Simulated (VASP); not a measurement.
## Lattice of TiAs across functionals and dispersion corrections

Aim: relax TiAs at several levels and hold each cell against experiment. The levels: LDA, PBEsol, r2SCAN, r2SCAN + rVV10 and PBEsol + D3(BJ). The start is a computed cell from the Materials Project.

Calculated with VASP 6.6.1; LDA; plane waves and PAW (Ti_sv, As), in the first sound run; inputs show where later runs differ.

The experiments to compare with:

For TiAs, hexagonal TiP-type (sintered polycrystal, 300 K), “Properties of Binary Transition-Metal Arsenides (TAs)” (2012, arxiv:1205.3947) gives, by powder XRD, Rietveld: lattice constant a 3.64305 ± 1e-05 Å; lattice constant c 12.0555 ± 5e-05 Å.

## 1. Set-up

Before any relaxation, the start is as follows. The structure is hexagonal, space group P6_3/mmc (No. 194). Conventional cell: a = 3.644 Å, b = 3.644 Å, c = 12.043 Å, α = 90.00°, β = 90.00°, γ = 120.00°. Nearest to Ti lie 6 As at 2.54 to 2.64 Å. Nearest to As lie 6 Ti at 2.54 Å. As has 6 Ti at 2.64 Å nearest. Farther neighbours are not listed.

Structure file:

```xyz
8
Lattice="3.6445 0.0000 0.0000 -1.8222 3.1562 0.0000 0.0000 0.0000 12.0435" Properties=species:S:1:pos:R:3 pbc="T T T"
Ti    0.0000    2.1041    1.4150
Ti    1.8222    1.0521    7.4368
Ti    1.8222    1.0521   10.6285
Ti    0.0000    2.1041    4.6067
As    0.0000    0.0000    0.0000
As    0.0000    0.0000    6.0217
As    0.0000    2.1041    9.0326
As    1.8222    1.0521    3.0109
```

## 2. Relaxation with LDA

Properties are meant for the cell that this level of theory prefers, so cell and atoms are relaxed first (ISIF = 3) until forces and stress are small; EDIFFG sets the threshold. LDA, the lowest rung, knows the local density alone.

INCAR reads:

```
SYSTEM = TiAs
PREC = Accurate
ENCUT = 520
EDIFF = 1E-06
NELM = 100
ISMEAR = -1
SIGMA = 0.05
LREAL = .FALSE.
ALGO = Normal
GGA = CA
NBANDS = 42
LASPH = .TRUE.
LORBIT = 11
LWAVE = .FALSE.
LCHARG = .FALSE.
KPAR = 8
IBRION = 2
NSW = 60
ISIF = 3
EDIFFG = -0.01
```

POSCAR reads:

```
TiAs
1.0
    3.6444535024      0.0000000000      0.0000000000
   -1.8222267512      3.1561893160      0.0000000000
    0.0000000000      0.0000000000     12.0434802800
Ti As
4 4
Direct
    0.3333333300      0.6666666700      0.1174929600
    0.6666666700      0.3333333300      0.6174929600
    0.6666666700      0.3333333300      0.8825070400
    0.3333333300      0.6666666700      0.3825070400
    0.0000000000      0.0000000000      0.0000000000
    0.0000000000      0.0000000000      0.5000000000
    0.3333333300      0.6666666700      0.7500000000
    0.6666666700      0.3333333300      0.2500000000
```

KPOINTS reads:

```
Automatic mesh
0
Gamma
7 7 2
0 0 0
```

Potentials, in the order of the species: Ti_sv and As (PBE family, release 64).

On the command line:

```sh
mpirun -np 8 vasp_std
```

The log of the run:

```text
[banner, memory and clock lines left out]
running    8 mpi-ranks, on    1 nodes
 distrk:  each k-point on    1 cores,    8 groups
 distr:  one band on    1 cores,    1 groups

 POSCAR found type information on POSCAR TiAs
 POSCAR found :  2 types and       8 ions
|                                                                             |
|           W    W    AA    RRRRR   N    N  II  N    N   GGGG   !!!           |
|           W    W   A  A   R    R  NN   N  II  NN   N  G    G  !!!           |
|           W    W  A    A  R    R  N N  N  II  N N  N  G       !!!           |
|           W WW W  AAAAAA  RRRRR   N  N N  II  N  N N  G  GGG   !            |
|           WW  WW  A    A  R   R   N   NN  II  N   NN  G    G                |
|           W    W  A    A  R    R  N    N  II  N    N   GGGG   !!!           |
|                                                                             |
|     For optimal performance we recommend to set                             |
|       NCORE = 2 up to number-of-cores-per-socket                            |
|     NCORE specifies how many cores store one orbital (NPAR=cpu/NCORE).      |
|     This setting can greatly improve the performance of VASP for DFT.       |
|     The default, NCORE=1 might be grossly inefficient on modern             |
|     multi-core architectures or massively parallel machines. Do your        |
|     Unfortunately you need to use the default for GW and RPA                |
|     calculations (for HF NCORE is supported but not extensively tested      |
|     yet).                                                                   |
|                                                                             |

|                                                                             |
|               ----> ADVICE to this user running VASP <----                  |
|                                                                             |
|     You enforced a specific xc type in the INCAR file but a different       |
|     [... a line on the potential file left out ...]
|     I HOPE YOU KNOW WHAT YOU ARE DOING!                                     |
|                                                                             |

 LDA part: xc-table for (Slater(with rela. corr.)+CA(PZ))
 , standard interpolation
 POSCAR, INCAR and KPOINTS ok, starting setup
 FFT: planning ... GRIDC
 FFT: planning ... GRID_SOFT
 FFT: planning ... GRID
 WAVECAR not read
 entering main loop
       N       E                     dE             d eps       ncg     rms          rms(c)
DAV:   1     0.832290557936E+03    0.83229E+03   -0.33103E+04  1344   0.178E+03
DAV:   2     0.501413421275E+02   -0.78215E+03   -0.76701E+03  1344   0.540E+02
DAV:   3    -0.603943811114E+02   -0.11054E+03   -0.10852E+03  2074   0.171E+02
DAV:   4    -0.727755905115E+02   -0.12381E+02   -0.12308E+02  2008   0.507E+01
DAV:   5    -0.734749553000E+02   -0.69936E+00   -0.69780E+00  2016   0.114E+01    0.234E+01
DAV:   6    -0.644822945172E+02    0.89927E+01   -0.81090E+01  1758   0.531E+01    0.633E+00
DAV:   7    -0.640148384241E+02    0.46746E+00   -0.10577E+01  1822   0.189E+01    0.412E+00
DAV:   8    -0.639598299308E+02    0.55008E-01   -0.73444E-01  1900   0.438E+00    0.105E+00
DAV:   9    -0.639583657560E+02    0.14642E-02   -0.10552E-01  1936   0.209E+00    0.411E-01
DAV:  10    -0.639595722535E+02   -0.12065E-02   -0.52727E-03  2010   0.502E-01    0.759E-02
DAV:  11    -0.639595078956E+02    0.64358E-04   -0.11360E-03  2080   0.211E-01    0.378E-02
DAV:  12    -0.639594978261E+02    0.10070E-04   -0.16214E-04  1984   0.725E-02    0.896E-03
DAV:  13    -0.639594957855E+02    0.20406E-05   -0.14749E-05  1880   0.287E-02    0.406E-03
DAV:  14    -0.639594957230E+02    0.62506E-07   -0.63521E-07  1128   0.703E-03
   1 F= -.63959496E+02 E0= -.63942273E+02  d E =-.639595E+02
 curvature:   0.00 expect dE= 0.000E+00 dE for cont linesearch  0.000E+00
 trial: gam= 0.00000 g(F)=  0.260E-02 g(S)=  0.577E+00 ort = 0.000E+00 (trialstep = 0.100E+01)
 search vector abs. value=  0.579E+00
 bond charge predicted
       N       E                     dE             d eps       ncg     rms          rms(c)
DAV:   1    -0.710331025441E+02   -0.70736E+01   -0.18170E+02  1622   0.117E+02    0.224E+01
DAV:   2    -0.647306757692E+02    0.63024E+01   -0.44639E+01  1708   0.501E+01    0.661E+00
DAV:   3    -0.638932435823E+02    0.83743E+00   -0.32604E+00  1700   0.895E+00    0.255E+00
DAV:   4    -0.638633731442E+02    0.29870E-01   -0.14412E+00  1904   0.466E+00    0.156E+00
DAV:   5    -0.639036631272E+02   -0.40290E-01   -0.83356E-02  1880   0.191E+00    0.792E-01
DAV:   6    -0.639548246287E+02   -0.51162E-01   -0.94808E-02  2140   0.959E-01    0.289E-01
DAV:   7    -0.639599357221E+02   -0.51111E-02   -0.10140E-02  1840   0.403E-01    0.177E-01
DAV:   8    -0.639611284794E+02   -0.11928E-02   -0.28272E-03  2002   0.243E-01    0.401E-02
DAV:   9    -0.639613079450E+02   -0.17947E-03   -0.56444E-04  1964   0.103E-01    0.877E-03
DAV:  10    -0.639613179790E+02   -0.10034E-04   -0.83666E-05  1966   0.393E-02    0.526E-03
DAV:  11    -0.639613178542E+02    0.12488E-06   -0.11883E-05  1574   0.179E-02    0.457E-03
DAV:  12    -0.639613181025E+02   -0.24838E-06   -0.10924E-06  1032   0.734E-03
   2 F= -.63961318E+02 E0= -.63947153E+02  d E =-.182238E-02
[...]
3 F= -.64113351E+02 E0= -.64097765E+02  d E =-.153856E+00
[...]
4 F= -.64113343E+02 E0= -.64097788E+02  d E =-.153847E+00
[...]
5 F= -.64114876E+02 E0= -.64099606E+02  d E =-.153325E-02
[...]
6 F= -.64115042E+02 E0= -.64099894E+02  d E =-.169933E-02
 curvature:  -0.67 expect dE=-0.894E-04 dE for cont linesearch -0.328E-07
 trial: gam= 0.00474 g(F)=  0.242E-04 g(S)=  0.109E-03 ort = 0.113E-04 (trialstep = 0.987E+00)
 search vector abs. value=  0.134E-03
 bond charge predicted
       N       E                     dE             d eps       ncg     rms          rms(c)
DAV:   1    -0.641159830286E+02   -0.94052E-03   -0.31507E-02  1818   0.189E+00    0.273E-01
DAV:   2    -0.641152218850E+02    0.76114E-03   -0.93556E-03  1722   0.715E-01    0.862E-02
DAV:   3    -0.641150731785E+02    0.14871E-03   -0.10635E-03  1926   0.167E-01    0.334E-02
DAV:   4    -0.641150677460E+02    0.54326E-05   -0.22076E-04  2114   0.740E-02    0.205E-02
DAV:   5    -0.641150772706E+02   -0.95246E-05   -0.24262E-05  1724   0.291E-02    0.914E-03
DAV:   6    -0.641150856940E+02   -0.84234E-05   -0.20845E-05  1810   0.160E-02    0.249E-03
DAV:   7    -0.641150860487E+02   -0.35471E-06   -0.21381E-06  1096   0.766E-03
   7 F= -.64115086E+02 E0= -.64099884E+02  d E =-.436209E-04
 trial-energy change:   -0.000044  1 .order   -0.000045   -0.000132    0.000042
 step:   0.7477(harm=  0.7477)  dis= 0.00039  next Energy=   -64.115092 (dE=-0.500E-04)
 reached required accuracy - stopping structural energy minimisation
```

It took 80 s on 8 MPI ranks of AMD EPYC 7R43, shared host; peak memory 2 GiB; 10 min of CPU time.

The logs omit lines about the potential files and the build; timing stands in the text.

Parts of OUTCAR (step 2):

```text
ion  position               nearest neighbor table
   1  0.333  0.667  0.117-   5 2.54   5 2.54   5 2.54   8 2.64   8 2.64   8 2.64
   2  0.667  0.333  0.617-   6 2.54   6 2.54   6 2.54   7 2.64   7 2.64   7 2.64
   3  0.667  0.333  0.883-   5 2.54   5 2.54   5 2.54   7 2.64   7 2.64   7 2.64
   4  0.333  0.667  0.383-   6 2.54   6 2.54   6 2.54   8 2.64   8 2.64   8 2.64
   5  0.000  0.000  0.000-   1 2.54   3 2.54   3 2.54   1 2.54   3 2.54   1 2.54
   6  0.000  0.000  0.500-   2 2.54   4 2.54   2 2.54   4 2.54   2 2.54   4 2.54
   7  0.333  0.667  0.750-   2 2.64   3 2.64   2 2.64   3 2.64   2 2.64   3 2.64
   8  0.667  0.333  0.250-   1 2.64   4 2.64   1 2.64   4 2.64   1 2.64   4 2.64

  LATTYP: Found a hexagonal cell.
 ALAT       =     3.6444535024
 C/A-ratio  =     3.3046052781

 Subroutine GETGRP returns: Found 24 space group operations
 (whereof 12 operations were pure point group operations)

The static configuration has the point symmetry D_3d.
 The point group associated with its full space group is D_6h.

 Found     16 irreducible k-points:

   k-points           NKPTS =     16   k-points in BZ     NKDIM =     16   number of bands    NBANDS=     42

   dimension x,y,z NGX =    28 NGY =   28 NGZ =   90
   dimension x,y,z NGXF=    56 NGYF=   56 NGZF=  180

   ENCUT  =  520.0 eV  38.22 Ry    6.18 a.u.   6.78  6.78 22.39*2*pi/ulx,y,z

   NELECT =      68.0000    total number of electrons

 k-points in reciprocal lattice and weights: Automatic mesh
   0.00000000  0.00000000  0.00000000       0.010
   0.14285714  0.00000000  0.00000000       0.061
   0.28571429  0.00000000  0.00000000       0.061
   0.42857143  0.00000000  0.00000000       0.061
   0.14285714  0.14285714  0.00000000       0.061
   0.28571429  0.14285714  0.00000000       0.122
   0.42857143  0.14285714  0.00000000       0.061
   0.28571429  0.28571429  0.00000000       0.061
   0.00000000  0.00000000  0.50000000       0.010
[...]
0.42857143  0.14285714  0.50000000       0.061
   0.28571429  0.28571429  0.50000000       0.061

 average (electrostatic) potential at core
       1 -72.4297       2 -72.4297       3 -72.4297       4 -72.4297       5 -45.9062
       6 -45.9062       7 -45.7162       8 -45.7162

 E-fermi :   8.1947

 k-point     1 :       0.0000    0.0000    0.0000
  band No.  band energies     occupation
    ...
     30       7.3351      2.00000
     31       7.8744      1.99670
     32       7.8744      1.99670
     33       7.9828      1.97149
     34       7.9828      1.97149
     35       8.5957      0.00066
     36       8.5957      0.00066
     37       8.6985      0.00008
     38       8.6985      0.00008
     39       8.8795      0.00000
    ...

 k-point     2 :       0.1429    0.0000    0.0000
  band No.  band energies     occupation
    ...
     31       6.9657      2.00000
     32       7.3172      2.00000
     33       7.3867      2.00000
     34       8.0544      1.88583
     35       8.2066      0.88144
     36       8.5383      0.00207
     37       8.5760      0.00097
     38       8.6582      0.00019
     39       9.3197      0.00000
     40       9.3801      0.00000
    ...

 k-point     3 :       0.2857    0.0000    0.0000
  band No.  band energies     occupation
    ...
     30       5.9596      2.00000
     31       6.2174      2.00000
     32       6.8935      2.00000
     33       6.9541      2.00000
     34       7.5526      1.99999
     35       8.5429      0.00189
     36       8.6717      0.00014
     37       8.7977      0.00001
     38       8.8363      0.00001
     39       9.4422      0.00000
    ...

  Total       -0.0596892     -0.0596892     -0.0312095      0.0000000      0.0000000      0.0000000
  in kB       -0.7276406     -0.7276406     -0.3804590      0.0000000      0.0000000      0.0000000
  external PRESSURE =      -0.6119134 kB  Pullay stress =       0.0000000 kB

  energy-cutoff  :      520.00
  volume of cell :      131.43
      direct lattice vectors                 reciprocal lattice vectors
     3.574346014  0.000000000  0.000000000     0.279771459  0.161526127  0.000000000
    -1.787173007  3.095474450  0.000000000    -0.000000000  0.323052255 -0.000000000
    -0.000000000  0.000000000 11.878619548    -0.000000000 -0.000000000  0.084184866

 POSITION                                       TOTAL-FORCE (eV/Angst)
 -----------------------------------------------------------------------------------
     -0.00000      2.06365      1.38818        -0.000000     -0.000000      0.004021
      1.78717      1.03182      7.32749         0.000000     -0.000000      0.004021
      1.78717      1.03182     10.49044         0.000000      0.000000     -0.004021
     -0.00000      2.06365      4.55113        -0.000000      0.000000     -0.004021
      0.00000      0.00000      0.00000         0.000000     -0.000000      0.000000
      0.00000      0.00000      5.93931         0.000000     -0.000000      0.000000
     -0.00000      2.06365      8.90896         0.000000     -0.000000      0.000000
      1.78717      1.03182      2.96965        -0.000000     -0.000000      0.000000
 -----------------------------------------------------------------------------------
    total drift:                                0.000013     -0.000007      0.000017

  FREE ENERGIE OF THE ION-ELECTRON SYSTEM (eV)
  ---------------------------------------------------
  free  energy   TOTEN  =       -64.1150860487 eV

  energy  without entropy=      -64.0846812415  energy(sigma->0) =      -64.09988365

 reached required accuracy - stopping structural energy minimisation

 total charge
# of ion       s       p       d       tot
------------------------------------------
    1        2.168   6.144   2.042  10.354
    2        2.168   6.144   2.042  10.354
    3        2.168   6.144   2.042  10.354
    4        2.168   6.144   2.042  10.354
    5        1.222   1.726   0.069   3.017
    6        1.222   1.726   0.069   3.017
    7        1.218   1.635   0.047   2.900
    8        1.218   1.635   0.047   2.900
--------------------------------------------------
tot         13.553  31.299   8.397  53.249

[... 3 further parts left out ...]
```

CONTCAR:

```
TiAs
   1.00000000000000
     3.5743460138670953    0.0000000000000000    0.0000000000000000
    -1.7871730069335476    3.0954744499343767    0.0000000000000000
    -0.0000000000000000    0.0000000000000000   11.8786195475582339
  Ti              As
     4     4
Direct
     0.3333333300000021    0.6666666699999979    0.1168636499809242
     0.6666666699999979    0.3333333300000021    0.6168636499809242
     0.6666666699999979    0.3333333300000021    0.8831363500190758
     0.3333333300000021    0.6666666699999979    0.3831363500190758
     0.0000000000000000    0.0000000000000000    0.0000000000000000
     0.0000000000000000    0.0000000000000000    0.5000000000000000
     0.3333333300000021    0.6666666699999979    0.7500000000000000
     0.6666666699999979    0.3333333300000021    0.2500000000000000
```

The k-mesh is coarse for a metal. The PAW data sets were made with PBE, though LDA sets exist; this is a small mismatch. The run keeps the 24 symmetry operations of its start, so it cannot find a distortion of lower symmetry.

Step by step:

| step | energy less that of the first step (eV) | largest force (eV/Å) | pressure (GPa) | volume (Å³) |
| --- | --- | --- | --- | --- |
| 1 | 0.0000 | 0.1161 | -6.53 | 138.53 |
| 2 | -0.0018 | 0.0294 | 7.83 | 124.86 |
| 3 | -0.1539 | 0.0805 | -0.05 | 131.43 |
| 4 | -0.1538 | 0.0799 | 0.10 | 131.29 |
| 5 | -0.1554 | 0.0172 | 0.10 | 131.28 |
| 6 | -0.1555 | 0.0112 | 0.08 | 131.27 |
| 7 | -0.1556 | 0.0040 | -0.06 | 131.43 |

| conventional cell, symmetrised | before | after | change |
| --- | --- | --- | --- |
| a (Å) | 3.644 | 3.574 | -1.9 % |
| b (Å) | 3.644 | 3.574 | -1.9 % |
| c (Å) | 12.043 | 11.879 | -1.4 % |
| volume (Å³/atom) | 17.32 | 16.43 | -5.1 % |

Final coordinates:

```xyz
8
Lattice="3.5743 0.0000 0.0000 -1.7872 3.0955 0.0000 0.0000 0.0000 11.8786" Properties=species:S:1:pos:R:3 pbc="T T T"
Ti    0.0000    2.0636    1.3882
Ti    1.7872    1.0318    7.3275
Ti    1.7872    1.0318   10.4904
Ti    0.0000    2.0636    4.5511
As    0.0000    0.0000    0.0000
As    0.0000    0.0000    5.9393
As    0.0000    2.0636    8.9090
As    1.7872    1.0318    2.9697
```

This step gave:

```
electrons                       : 68
bands                           : 42
irreducible k-points            : 16
symmetry operations             : 24
free energy (TOTEN)             : -64.1151 eV
energy at zero smearing         : -64.0999 eV
Fermi energy                    : 8.195 eV
pressure                        : -0.06119 GPa
metallic                        : yes
SCF cycles over all ionic steps : 65
```

It ends with a largest force of 0.004 eV/Å and a pressure of -0.06 GPa. The conventional cell has a = 3.574 and c = 11.879 Å.

[end of part 1 of 3]

[Lines on the potential files, build, host, timing and source positions are cut from VASP's logs without a mark.]

[Logs are printed without paths, hosts, clocks, repeated set-up lines and the standing remarks that a program may print on its own settings, such as how far it seeks lower states.]

[Hosts, paths, dates, database ids (printed as entryN), source tags and the programs' standing remarks are cut or masked in the printed files.]

[A measured line is paired with the nearest computed mode of its activity, which favours agreement.]

[In band tables of VASP the shares of atoms and orbitals are scaled to a sum of 1 inside the atoms' spheres.]
